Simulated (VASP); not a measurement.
# Ba3PbO (P4/mmm) in VASP: single point with PBEsol

Aim: the single point of Ba3PbO with PBEsol.

Program: VASP 6.6.1. These are calculated values, not measurements. Logs are shortened: lines on timing, memory, paths and dates and some standing lists are left out, and cuts for length are marked.

## (1) The cell of the first run

Symmetry: P4/mmm, No. 123, tetragonal system. Conventional cell: a = 5.705 Å, b = 5.705 Å, c = 5.459 Å, α = 90.00°, β = 90.00°, γ = 90.00°. Ba (site symmetry mmm) has 2 O at 2.85 Å and 8 Ba at 3.95 to 4.03 Å and 4 Pb at 3.95 Å within 4.1 Å. Ba (site symmetry 4/mmm) has 2 O at 2.73 Å within 3.6 Å. Pb (site symmetry 4/mmm) has 12 Ba at 3.95 to 4.03 Å and 8 O at 4.87 Å within 5.2 Å. Within 3.6 Å of O (site symmetry 4/mmm) lie 6 Ba at 2.73 to 2.85 Å.

## (2) Single point, PBEsol (strain +0.0450 x Voigt [1, 1, 0, 0, 0, 0])

Input file INCAR:

```
ALGO = Normal ; EDIFF = 1E-7
ENCUT = 520 ; GGA = PS
ISIF = 2 ; ISMEAR = 0
LASPH = T ; LCHARG = F
LREAL = F ; LWAVE = F
NBANDS = 33 ; NELM = 60
PREC = Accurate ; SIGMA = 0.15
```

Input file KPOINTS:

```
k-points
0
Gamma
  10 10 10
```

Input file POSCAR:

```
Ba3PbO
1.0
    5.7046550000      0.0000000000      0.0000000000
    0.0000000000      5.7046550000      0.0000000000
    0.0000000000      0.0000000000      5.4590000000
Ba Pb O
3 1 1
Direct
    0.0000000000      0.5000000000      0.5000000000
    0.5000000000      0.0000000000      0.5000000000
    0.5000000000      0.5000000000      0.0000000000
    0.0000000000      0.0000000000      0.0000000000
    0.5000000000      0.5000000000      0.5000000000
```

Potentials or basis: VASP PAW PBE potentials, release 64 (Ba_sv, Pb_d, O).

Command:

```console
> cat potpaw_PBE.64/Ba_sv/POTCAR potpaw_PBE.64/Pb_d/POTCAR potpaw_PBE.64/O/POTCAR > POTCAR
> mpirun -np 1 vasp_std > vasp.out
```

OUTCAR:

```text
EDIFF = 1E-7
   ENCUT = 520
   GGA = PS
   ISIF = 2
   ISMEAR = 0
   LASPH = T
   LREAL = F
   NELM = 60
   PREC = Accurate

 ion  position               nearest neighbor table
   1  0.000  0.500  0.500-   5 2.85   5 2.85   3 3.95   3 3.95   4 3.95   4 3.95   4 3.95   3 3.95
                             4 3.95   3 3.95   2 4.03   2 4.03   2 4.03   2 4.03
   2  0.500  0.000  0.500-   5 2.85   5 2.85   3 3.95   3 3.95   4 3.95   3 3.95   4 3.95   3 3.95
                             4 3.95   4 3.95   1 4.03   1 4.03   1 4.03   1 4.03
   3  0.500  0.500  0.000-   5 2.73   5 2.73   1 3.95   1 3.95   2 3.95   2 3.95   2 3.95   2 3.95
                             1 3.95   1 3.95   4 4.03   4 4.03   4 4.03   4 4.03
   4  0.000  0.000  0.000-   1 3.95   2 3.95   1 3.95   2 3.95   1 3.95   1 3.95   2 3.95   2 3.95
                             3 4.03   3 4.03   3 4.03   3 4.03
   5  0.500  0.500  0.500-   3 2.73   3 2.73   1 2.85   2 2.85   2 2.85   1 2.85

  LATTYP: Found a simple tetragonal cell.
 ALAT       =     5.7046550000
 C/A-ratio  =     0.9569377990

  Lattice vectors:

 A1 = (   5.7046550000,   0.0000000000,   0.0000000000)
 A2 = (   0.0000000000,   5.7046550000,   0.0000000000)
 A3 = (   0.0000000000,   0.0000000000,   5.4590000000)

Analysis of symmetry for initial positions (statically):
=====================================================================
 Subroutine PRICEL returns:
 Original cell was already a primitive cell.

 Routine SETGRP: Setting up the symmetry group for a
 simple tetragonal supercell.

 Subroutine GETGRP returns: Found 16 space group operations
 (whereof 16 operations were pure point group operations)
 out of a pool of 16 trial point group operations.

The static configuration has the point symmetry D_4h.

Analysis of symmetry for dynamics (positions and initial velocities):
=====================================================================
 Subroutine PRICEL returns:
 Original cell was already a primitive cell.

 Routine SETGRP: Setting up the symmetry group for a
 simple tetragonal supercell.

 Subroutine GETGRP returns: Found 16 space group operations
 (whereof 16 operations were pure point group operations)
 out of a pool of 16 trial point group operations.

The dynamic configuration has the point symmetry D_4h.

 Subroutine INISYM returns: Found 16 space group operations
 (whereof 16 operations are pure point group operations),
 and found     1 'primitive' translations

----------------------------------------------------------------------------------------

[... 96 lines left out ...]
   ENCUT  =  520.0 eV  38.22 Ry    6.18 a.u.  10.61 10.61 10.15*2*pi/ulx,y,z
   NELM   =     60;   NELMIN=  2; NELMDL= -5     # of ELM steps
   EDIFF  = 0.1E-06   stopping-criterion for ELM
   LREAL  =      F    real-space projection
   EDIFFG = 0.1E-05   stopping-criterion for IOM
   NSW    =      0    number of steps for IOM
   IBRION =     -1    ionic relax: 0-MD 1-quasi-New 2-CG
   NFREE  =      0    steps in history (QN), initial steepest desc. (CG)
   ISIF   =      2    stress and relaxation
   ISYM   =      2    0-nonsym 1-usesym 2-fastsym
   POTIM  = 0.5000    time-step for ionic-motion
   TEBEG  =    0.0;   TEEND  =   0.0 temperature during run
   PSTRESS=    0.0 pullay stress
   NELECT =      50.0000    total number of electrons
   NUPDOWN=      -1.0000    fix difference up-down
   EMIN   =  10.00;   EMAX   =-10.00  energy-range for DOS
   EFERMI =   0.00;   METHOD = LEGACY
   ISMEAR =     0;   SIGMA  =   0.15  broadening in eV -4-tet -1-fermi 0-gaus
   EFERMI_NEDOS =   21; number of points for ismear=-14 and -15
   IALGO  =     38    algorithm
   IMIX   =      4    mixing-type and parameters
     AMIX     =   0.40;   BMIX     =  1.00
     AMIX_MAG =   1.60;   BMIX_MAG =  1.00
  volume/ion in A,a.u.               =      35.53       239.77
  Fermi-wavevector in a.u.,A,eV,Ry     =   1.072855  2.027401 15.660538  1.151017
  Thomas-Fermi vector in A             =   2.208637
   LORBIT       =      0    0 simple, 1 ext, 2 COOP (PROOUT), +10 PAW based schemes
   GGA     = PS    functional components
   LHFCALC =     F    Hartree Fock is set to
   AEXX    =    0.0000 exact exchange contribution
   IVDW    =     0    specifies the selected vdW correction
   LEPSILON=     F    determine dielectric tensor
   LRPA    =     F    only Hartree local field effects (RPA)
 non-spin polarized calculation
 Gauss-broadening in eV      SIGMA  =   0.15
  energy-cutoff  :      520.00
  volume of cell :      177.65
 maximum number of plane-waves:      4818
   NGX = 21   NGY = 21   NGZ = 21

 number of electron      49.9999997 magnetization

 Free energy of the ion-electron system (eV)
  ---------------------------------------------------
  ext. energy  EPLUGINS =         0.00000000
  ---------------------------------------------------
  free energy    TOTEN  =       -22.47566734 eV

  energy without entropy =      -22.47138008  energy(sigma->0) =      -22.47352371

 E-fermi :   3.2589     XC(G=0):  -8.9142

 val. band max:        3.2561413829   @ k =   0.1000   0.1000   0.0000
 cond. band min:       3.3620165125   @ k =   0.1000   0.1000   0.0000
 fundamental gap:      0.1058751296
 Fermi energy:         3.2589084861

 k-point     1 :       0.0000    0.0000    0.0000
  band No.  band energies     occupation
      1     -25.2819      2.00000
      2     -25.1240      2.00000
      3     -25.0685      2.00000
      4     -14.1258      2.00000
      5     -12.5604      2.00000
      6     -12.5552      2.00000
[... 853 lines left out ...]
     32       6.3339      0.00000
     33       6.4107      0.00000

 [... further k-points ...]
[... 5 lines left out ...]
  --------------------------------------------------------------------------------------
  -------------------------------------------------------------------------------------
  Total       -3.7707771     -3.7707771     -1.9243518      0.0000000     -0.0000000      0.0000000
  in kB      -34.0070989    -34.0070989    -17.3549427      0.0000000     -0.0000000      0.0000000
  external PRESSURE =     -28.4563802 kB  Pullay stress =       0.0000000 kB

 VOLUME and BASIS-vectors are now :
 -----------------------------------------------------------------------------
  energy-cutoff  :      520.00
  volume of cell :      177.65
      direct lattice vectors                 reciprocal lattice vectors
     5.704655000  0.000000000  0.000000000     0.175295439  0.000000000  0.000000000
     0.000000000  5.704655000  0.000000000     0.000000000  0.175295439  0.000000000
     0.000000000  0.000000000  5.459000000     0.000000000  0.000000000  0.183183733

 POSITION                                       TOTAL-FORCE (eV/Angst)
 -----------------------------------------------------------------------------------
      0.00000      2.85233      2.72950         0.000000      0.000000      0.000000
      2.85233      0.00000      2.72950         0.000000      0.000000      0.000000
      2.85233      2.85233      0.00000         0.000000      0.000000      0.000000
      0.00000      0.00000      0.00000         0.000000      0.000000      0.000000
      2.85233      2.85233      2.72950         0.000000      0.000000      0.000000
 -----------------------------------------------------------------------------------
    total drift:                                0.000000     -0.000000      0.000000

  FREE ENERGIE OF THE ION-ELECTRON SYSTEM (eV)
  ---------------------------------------------------
  free  energy   TOTEN  =       -22.4756673443 eV

  energy  without entropy=      -22.4713800820  energy(sigma->0) =      -22.47352371
```

OSZICAR:

```text
N       E                     dE             d eps       ncg     rms          rms(c)
DAV:   1     0.492897090830E+03    0.49290E+03   -0.21967E+04  8316   0.139E+03
DAV:   2     0.301598384795E+02   -0.46274E+03   -0.43610E+03  9957   0.345E+02
DAV:   3    -0.229989163005E+02   -0.53159E+02   -0.52217E+02 11683   0.131E+02
DAV:   4    -0.253475773308E+02   -0.23487E+01   -0.23365E+01 12480   0.246E+01
DAV:   5    -0.254445639793E+02   -0.96987E-01   -0.96919E-01 11557   0.471E+00    0.983E+00
DAV:   6    -0.227059399266E+02    0.27386E+01   -0.17099E+01 10012   0.135E+01    0.599E+00
DAV:   7    -0.225528980104E+02    0.15304E+00   -0.17308E+00 10497   0.522E+00    0.266E+00
DAV:   8    -0.224747220566E+02    0.78176E-01   -0.27172E-01 10182   0.285E+00    0.468E-01
DAV:   9    -0.224751988825E+02   -0.47683E-03   -0.37617E-02 12857   0.697E-01    0.203E-01
DAV:  10    -0.224759243528E+02   -0.72547E-03   -0.75776E-03 10232   0.410E-01    0.105E-01
DAV:  11    -0.224756785914E+02    0.24576E-03   -0.24074E-03 10806   0.190E-01    0.283E-02
DAV:  12    -0.224756672623E+02    0.11329E-04   -0.26303E-04 10671   0.683E-02    0.819E-03
DAV:  13    -0.224756674410E+02   -0.17862E-06   -0.19138E-05 11919   0.215E-02    0.384E-03
DAV:  14    -0.224756675515E+02   -0.11050E-06   -0.33231E-06 11098   0.786E-03    0.291E-03
DAV:  15    -0.224756673354E+02    0.21609E-06   -0.78968E-07  9494   0.306E-03    0.487E-04
DAV:  16    -0.224756673443E+02   -0.89549E-08   -0.80690E-08  7254   0.147E-03
   1 F= -.22475667E+02 E0= -.22473524E+02  d E =-.428726E-02
```

Wall time 21 min (1 thread of Intel Xeon Platinum 8259CL at 2.50GHz (Skylake/Cascade Lake), shared host); peak memory 0.74 GiB.

Results:

```yaml
Free_energy: -22.4757 eV
Pressure: -2.8 GPa
Band_gap_on_the_k_mesh: zero (bands 25 and 26 overlap by 0.13 eV)
```

Stress tensor (GPa, compression positive):
```
-3.40  0.00  0.00
 0.00 -3.40  0.00
 0.00  0.00 -1.74
```

Caveat: the cell differs from its parent crystal (strain +0.0450 x Voigt [1, 1, 0, 0, 0, 0]); the PAW data sets were made with another functional, which shifts forces and pressure a little; spin-orbit coupling is left out, which moves the levels of the heavy elements.
